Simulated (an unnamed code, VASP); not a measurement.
# ZrN in two plane-wave programs, part 2 of 2

Aim: how closely do two programs agree when they are given the same cell, functional and k mesh? The cell is taken from a series of runs on this material, whose earlier steps may have relaxed, scaled, displaced or heated it; both programs get it as it stands.

VASP 6.6.1 and the unnamed code.

So far: The starting structure; VASP: elastic constants, PBE.

## Step 3: unnamed code: elastic constants, PBE

Level of this step: the unnamed code beside VASP: Kohn-Sham DFT, plane waves, PBE (unnamed code).

The unnamed code runs on its default PAW (the set named soft_2) files.

The same cell, functional, mesh and smearing now go to the unnamed code, which takes its cutoff from its data sets.

input.yaml

```yaml
crystal:
  lattice:
    - [0.0, 2.2972655784, 2.2972655784]
    - [2.2972655784, 0.0, 2.2972655784]
    - [2.2972655784, 2.2972655784, 0.0]
  atoms:
    - { symbol: Zr, position: [0.5, 0.5, 0.5] }
    - { symbol: "N", position: [0.0, 0.0, 0.0] }
kpoints:
  mp_grid: { grid: [28, 28, 28] }
hamiltonian:
  xc: pbe
scf:
  occupations: { method: methfessel_paxton, width: 0.25 }
output:
  forces: true
  stress: true
  eigenvalues: true
elastic:
  mode: relaxed_ion
  stencil: two_point
  amplitude: 0.01
```

Command:

```bash
> dft run input.yaml --threads 4 --pin off --max-ram 16384MiB --backend cpu --events-out ev --progress --plain --runs-dir out
```

Numbers of over 12 decimals in the logs are rounded to 6 here.

Log:

```text
Engine: dft, aarch64-unknown-linux-gnu
Pseudopotentials: kind: paw
Pseudopotential: Zr, paw, valence charge 12, recommended cutoff 420 eV (normal), Zr.paw
Pseudopotential: N, paw, valence charge 5, recommended cutoff 420 eV (normal), N.paw
Functional definition: PBE
  parameter kappa = 0.804
  parameter beta = 0.066725
  exchange = pbe_x(kappa = kappa, mu = beta*pi^2/3)
  correlation = pbe_c(beta = beta)
Crystal: 2 atoms, lattice volume = 24.247 Å³
Basis set: ecut = 420 eV, 459 PW (Γ), exchange–correlation on 48×48×48 points (8 copies of the dense FFT grid, shifted against one another)
Bands: 13, of which v1, the nominal top of the filled ones, is band 9 counted from 1 (8 counted from 0)
Symmetry: 48 space group operations
Space group: Fm-3m (ITA 225), of the structure as read, at distance tolerance 2.9e-5 Å
k-points: 624 of 21952
Non-local potential: Zr, projectors of the file, l = 0: 3, l = 1: 2, l = 2: 2, l = 3: 2
Non-local potential: N, projectors of the file, l = 0: 2, l = 1: 2, l = 2: 1
PAW form: soft (Blöchl's): semilocal exchange-correlation on the pseudo side does not see the compensation charge
PAW one-centre angular grid: Zr, 590 points (default); XC on 64 Gauss nodes
PAW one-centre angular grid: N, 110 points (default); XC on 64 Gauss nodes
Initial density: superposition of atomic densities (neutral atoms: chi_scale 0, normalization atom), corrected by the library's trained network
Initial wavefunctions: pseudopotential atomic-orbital guess
Functional: x = pbe(κ = 0.804, μ = 0.219515), c = pbe(β = 0.066725)
SCF iter   1: F=—  HF=-4571.310722 eV  |F-HF|=—  |Δ(HF+E_count)|=         —  Δρ=1.25e-3  dr2=4.34e-4  ethr=1.77e-3  ⟨swp⟩=5.1  Hψ=39422  notcnv=0
preconditioner: auto → none  [metal: Δε(μ)=0.003 eV  Ē_g=18.818 eV  σ=0.250 eV  W_gap=0.01  n_scr=8 (ndim 8)  ℏωp=29.2 eV  f_vac=0.000  D(μ)=0.69/eV (n_scr^D=0)  sad-step TF]
SCF iter   2: F=—  HF=-4571.310356 eV  |F-HF|=—  |Δ(HF+E_count)|=   3.66e-4  S|Δr|=    0.00e0  Δρ=8.22e-4  dr2=2.05e-4  ethr=2.56e-6  ⟨swp⟩=2.3  Hψ=16558  notcnv=0
SCF iter   3: F=—  HF=-4571.310350 eV  |F-HF|=—  |Δ(HF+E_count)|=   6.80e-6  S|Δr|=    0.00e0  Δρ=2.79e-4  dr2=1.52e-5  ethr=1.20e-6  ⟨swp⟩=2.1  Hψ=10076  notcnv=0
SCF iter   4: F=—  HF=-4571.310339 eV  |F-HF|=—  |Δ(HF+E_count)|=   1.04e-5  S|Δr|=    0.00e0  Δρ=6.13e-5  dr2=6.44e-7  ethr=8.92e-8  ⟨swp⟩=2.1  Hψ=13318  notcnv=0
SCF iter   5: F=—  HF=-4571.310341 eV  |F-HF|=—  |Δ(HF+E_count)|=   1.36e-6  S|Δr|=    0.00e0  Δρ=1.10e-5  dr2=1.90e-8  ethr=3.79e-9  ⟨swp⟩=2.0  Hψ=13398  notcnv=0
SCF iter   6: F=—  HF=-4571.310341 eV  |F-HF|=—  |Δ(HF+E_count)|=   5.81e-9  S|Δr|=    0.00e0  Δρ=3.85e-6  dr2=2.23e-9  ethr=1.12e-10  ⟨swp⟩=2.8  Hψ=13419  notcnv=0
SCF iter   7: F=—  HF=-4571.310341 eV  |F-HF|=—  |Δ(HF+E_count)|=  8.62e-10  S|Δr|=    0.00e0  Δρ=7.68e-7  dr2=7.79e-11  ethr=1.31e-11  ⟨swp⟩=2.4  Hψ=13799  notcnv=0
SCF iter   8: F=—  HF=-4571.310341 eV  |F-HF|=—  |Δ(HF+E_count)|=  2.73e-11  S|Δr|=    0.00e0  Δρ=6.75e-8  dr2=5.55e-13  ethr=4.58e-13 (applied; sched 1.00e-12)  ⟨swp⟩=2.0  Hψ=13310  notcnv=0
SCF iter   9: F=-4571.310341 eV  HF=-4571.310341 eV  |F-HF|=9.09e-13  |Δ(HF+E_count)|=  9.09e-13  S|Δr|=    0.00e0  Δρ=6.09e-9  dr2=4.86e-15  ethr=1.00e-12  ⟨swp⟩=4.4  Hψ=27712  notcnv=0
SCF 1 converged in 9 iterations: F = -4571.310341 eV  dr2 = 4.86e-15
  greatest PAW one-centre occupation: 0.995 electrons in one spin orbital (limit 2), on the Zr atom at site 0 (counted from 0), in its partial waves of l = 0
Crystal: 2 atoms, lattice volume = 24.005 Å³
Symmetry: 16 space group operations
k-points: 1639 of 21952
Initial density: handed on by an earlier stage of this run
Initial wavefunctions: those handed on with the density
iter 1 solved again at ethr=7.66e-6 eV; its pass at ethr=3.10e-3 eV (dr2=1.30e-3 eV) is discarded
[...]
preconditioner: auto → none  [metal: Δε(μ)=0.002 eV  Ē_g=18.879 eV  σ=0.250 eV  W_gap=0.01  n_scr=8 (ndim 8)  ℏωp=29.4 eV  f_vac=0.000  D(μ)=0.68/eV (n_scr^D=0)]
[...]
SCF 2 converged in 7 iterations: F = -4571.306171 eV  dr2 = 7.06e-14
  greatest PAW one-centre occupation: 0.996 electrons in one spin orbital (limit 2), on the Zr atom at site 0 (counted from 0), in its partial waves of l = 0
Crystal: 2 atoms, lattice volume = 24.490 Å³
Basis set: ecut = 420 eV, 515 PW (Γ), exchange–correlation on 48×48×48 points (8 copies of the dense FFT grid, shifted against one another)
[...]
preconditioner: auto → none  [metal: Δε(μ)=0.002 eV  Ē_g=18.751 eV  σ=0.250 eV  W_gap=0.01  n_scr=8 (ndim 8)  ℏωp=29.1 eV  f_vac=0.000  D(μ)=0.70/eV (n_scr^D=0)]
[...]
SCF 3 converged in 6 iterations: F = -4571.306525 eV  dr2 = 5.15e-14
Basis set: ecut = 420 eV, 495 PW (Γ), exchange–correlation on 48×48×48 points (8 copies of the dense FFT grid, shifted against one another)
Symmetry: 8 space group operations
k-points: 3060 of 21952
[...]
preconditioner: auto → none  [metal: Δε(μ)=0.001 eV  Ē_g=18.815 eV  σ=0.250 eV  W_gap=0.00  n_scr=8 (ndim 8)  ℏωp=29.2 eV  f_vac=0.000  D(μ)=0.69/eV (n_scr^D=0)]
[...]
SCF iter   4: F=—  HF=-4571.309444 eV  |F-HF|=—  |Δ(HF+E_count)|=   1.93e-7  S|Δr|=    0.00e0  Δρ=1.18e-6  dr2=1.40e-10  ethr=5.33e-10  ⟨swp⟩=2.2  Hψ=62985  notcnv=0  defer=5
SCF iter   5: F=—  HF=-4571.309444 eV  |F-HF|=—  |Δ(HF+E_count)|=  1.14e-10  S|Δr|=    0.00e0  Δρ=1.39e-7  dr2=1.93e-12  ethr=8.23e-13 (applied; sched 1.00e-12)  ⟨swp⟩=2.3  Hψ=64631  notcnv=0  defer=7
SCF iter   6: F=—  HF=-4571.309444 eV  |F-HF|=—  |Δ(HF+E_count)|=    0.00e0  S|Δr|=    0.00e0  Δρ=2.70e-8  dr2=1.23e-13  ethr=1.00e-12  ⟨swp⟩=4.6  Hψ=134656  notcnv=0
SCF iter   7: F=-4571.309444 eV  HF=-4571.309444 eV  |F-HF|=9.09e-13  |Δ(HF+E_count)|=    0.00e0  S|Δr|=    0.00e0  Δρ=3.47e-9  dr2=8.46e-16  ethr=1.00e-12  ⟨swp⟩=3.8  Hψ=109199  notcnv=0
SCF 4 converged in 7 iterations: F = -4571.309444 eV  dr2 = 8.46e-16
iter 1 solved again at ethr=6.65e-10 eV; its pass at ethr=3.10e-3 eV (dr2=1.13e-7 eV) is discarded
SCF iter   1: F=—  HF=-4571.309446 eV  |F-HF|=—  |Δ(HF+E_count)|=         —  Δρ=2.89e-5  dr2=1.13e-7  ethr=6.65e-10  ⟨swp⟩=2.9  Hψ=243130  notcnv=0  defer=2
SCF iter   2: F=—  HF=-4571.309444 eV  |F-HF|=—  |Δ(HF+E_count)|=   2.58e-6  S|Δr|=    0.00e0  Δρ=1.38e-5  dr2=2.11e-8  ethr=6.65e-10  ⟨swp⟩=1.0  Hψ=39351  notcnv=0  defer=2
SCF iter   3: F=—  HF=-4571.309444 eV  |F-HF|=—  |Δ(HF+E_count)|=   3.09e-8  S|Δr|=    0.00e0  Δρ=1.53e-6  dr2=2.49e-10  ethr=1.24e-10  ⟨swp⟩=1.0  Hψ=39351  notcnv=0  defer=2
SCF iter   4: F=—  HF=-4571.309444 eV  |F-HF|=—  |Δ(HF+E_count)|=  3.08e-10  S|Δr|=    0.00e0  Δρ=1.22e-7  dr2=2.02e-12  ethr=1.47e-12  ⟨swp⟩=2.5  Hψ=65496  notcnv=0  defer=2
SCF iter   5: F=-4571.309444 eV  HF=-4571.309444 eV  |F-HF|=0.00e0  |Δ(HF+E_count)|=  2.73e-12  S|Δr|=    0.00e0  Δρ=3.05e-8  dr2=6.69e-14  ethr=1.00e-12  ⟨swp⟩=4.2  Hψ=132261  notcnv=0
SCF 5 converged in 5 iterations: F = -4571.309444 eV  dr2 = 6.69e-14
SCF converged after 9 iterations
Stability not checked: this state was not tested for a lower state beside it, because cold or Methfessel-Paxton smearing, or corrected tetrahedra, fill the levels in a way that the test cannot read (fill_not_monotonic; see scf.lower_state_search)
Free energy (F): -4571.310341 eV
Harris-Foulkes:  -4571.310341 eV  (|F-HF|=9.09e-13)
Internal energy: -4571.309957 eV  (E = F + TS)
E sigma→0 (E₀):  -4571.310245 eV
Entropy (-TS):   -0.000384 eV (-0.192 meV/atom)
Fermi energy:    17.573686 eV
--- Per-component energies (eV) ---
  E_band       = -27.936222
  E_kinetic    = 467.156296
  E_local      = -626.461071  (includes V_loc(G=0)·N_el)
  E_nonlocal   = 123.142545
  E_hartree    = 188.552742
  E_xc         = -224.170107
  E_vxc        = -270.615240  (∫ρ·V_xc dr)
  E_paw        = -3080.402252  (= ΣΔE_a)
  E_vpaw       = -98.264351  (= ΣTr[D̂ρ^β])
  E_aug_tail   = 0.000118  (compensation charges beyond the density's cutoff)
  E_ewald      = -1419.128227
  E_smearing   = -0.000384  (= −TS)
  E_closure    = 0.000000  (closes the sum)
  Σ components = -4571.310341   (vs F -4571.310341, Δ=0.00e0)
--- Forces (eV/Å), atoms counted from 1 ---
  atom   1  Zr     0.00000000     0.00000000     0.00000000
  atom   2  N     -0.00000000     0.00000000     0.00000000
  max |Σ_I F_I| component: 3.46e-29 eV/Å
--- Stress (GPa, compression-positive) ---
        0.010124       0.000000       0.000000
        0.000000       0.010124      -0.000000
        0.000000       0.000000       0.010124
  P = ⅓ Tr σ = 0.0101 GPa (0.101 kbar)
--- Band table (eV; the first three rows and the last of 624) ---
  k-point 0: bands = [... 5 lower, 14.9162, 14.9162, 14.9162, 17.1675, 17.1675, 17.1675, 19.1335, 19.1335]
  k-point 1: bands = [... 5 lower, 14.7946, 14.8340, 14.8340, 17.2087, 17.2087, 17.2124, 19.2321, 19.2321]
  k-point 2: bands = [... 5 lower, 14.4749, 14.6172, 14.6172, 17.3204, 17.3227, 17.3227, 19.5101, 19.5101]
  k-point 623: bands = [... 5 lower, 12.1553, 12.8271, 12.8271, 18.5769, 18.5769, 22.0596, 22.1244, 23.4291]
--- Elastic constants: 2 strain directions × 2 members + reference (group order 48) ---
  dense FFT box of the reference and of every strained cell: 24×24×24
  strains applied: 11, 23; error gains: componentwise 1.00 (the most a stress slope's error grows in a printed constant), spectral 1.73 (1 for all six strains in a standard setting)
  C = ∂σ_k/∂η_j (tension-positive GPa; Voigt order 11 22 33 23 13 12):
       528.376    110.640    110.640      0.000     -0.000      0.000
       110.640    528.376    110.640      0.000      0.000      0.000
       110.640    110.640    528.376      0.000      0.000      0.000
        -0.000      0.000      0.000    118.923      0.000     -0.000
         0.000     -0.000      0.000     -0.000    118.923      0.000
         0.000     -0.000      0.000     -0.000      0.000    118.923
  reference stress σ⁰ (GPa):     -0.010     -0.010     -0.010      0.000     -0.000     -0.000
  C* (energy form; C + prestress term) asymmetry max|C*_kj − C*_jk| = 4.263e-14 GPa — a small one proves nothing (zero by symmetry where the batch's group is 432, −43m or m−3m); a large one is finite-difference/SCF noise where every solve meets its electron count
  moduli (Voigt/Reuss/Hill, GPa): K = 249.88/249.88/249.88   G = 154.90/143.67/149.29   E = 373.48   ν = 0.251
  mechanically stable: yes (min eigenvalue of sym C = 118.92 GPa)
  strain η (Voigt 11):  stress-route row diagonal C_11 = 528.38 GPa, energy-path curvature d²(F+E_count+ΔE)/dδ²/Ω₀ = 527.84 GPa
         δ    σ_11 (GPa)             F (eV)   n_scf  n_hpsi   n_pw
    -1.000e-2      -5.6107       -4571.3061710       7  384051    495   relax 0 steps, max|allowed force component| 2.07e-30 eV/Å
     1.000e-2       4.9568       -4571.3065254       6  350631    515   relax 0 steps, max|allowed force component| 4.44e-31 eV/Å
  strain η (Voigt 23):  stress-route row diagonal C_44 = 118.92 GPa, energy-path curvature d²(F+E_count+ΔE)/dδ²/Ω₀ = 118.94 GPa
         δ    σ_23 (GPa)             F (eV)   n_scf  n_hpsi   n_pw
    -1.000e-2      -1.1892       -4571.3094439       7  787034    499   relax 0 steps, max|allowed force component| 5.36e-29 eV/Å
     1.000e-2       1.1892       -4571.3094439       5  562387    499   relax 0 steps, max|allowed force component| 4.26e-29 eV/Å
```

The job ended after 51 s (4 threads of Arm Neoverse V1, shared host; peak memory 1.2 GiB).

In the SCF lines HF is the Harris–Foulkes energy and dr2 the Hartree energy of the density residual, in eV; the loop may stop once dr2 is under the threshold and the program's other checks hold. Hψ counts applications of the Hamiltonian.

## Step 4: Side by side

Known differences besides the potentials themselves: the cutoff is 420 eV in the unnamed code and 600 eV in VASP; VASP takes each elastic constant from one size of strain, the unnamed code from those that its log lists. Total energies have different zeros and are not compared.

Both answers:

```
 quantity  unnamed  VASP  difference
C11 (GPa)   528.4  530.9     -0.47 %
C22 (GPa)   528.4  530.9     -0.47 %
C33 (GPa)   528.4  530.9     -0.47 %
C12 (GPa)   110.6  110.1     +0.47 %
C13 (GPa)   110.6  110.1     +0.47 %
C23 (GPa)   110.6  110.1     +0.47 %
C44 (GPa)   118.9  118.7     +0.20 %
C55 (GPa)   118.9  118.7     +0.20 %
C66 (GPa)   118.9  118.7     +0.20 %
```

## Step 5: What came out

| Property | Result |
| --- | --- |
| difference in C12 (elastic constants, PBE) | 0.47 % |

The difference in C12 is 0.47 % (elastic constants, PBE), within the 5 % picked in this series as the mark of a large difference. Such differences can come from data sets, numerical settings and the points named under the comparisons, not from the functional's error against experiment.

[Lines on the potential files, build, host, timing and source positions are cut from VASP's logs without a mark.]

[Logs are printed without paths, hosts, clocks, repeated set-up lines and the standing remarks that a program may print on its own settings, such as how far it seeks lower states.]

[Hosts, paths, dates, database ids (printed as entryN), source tags and the programs' standing remarks are cut or masked in the printed files.]

[VASP runs that did not converge can be left out without a line of their own.]
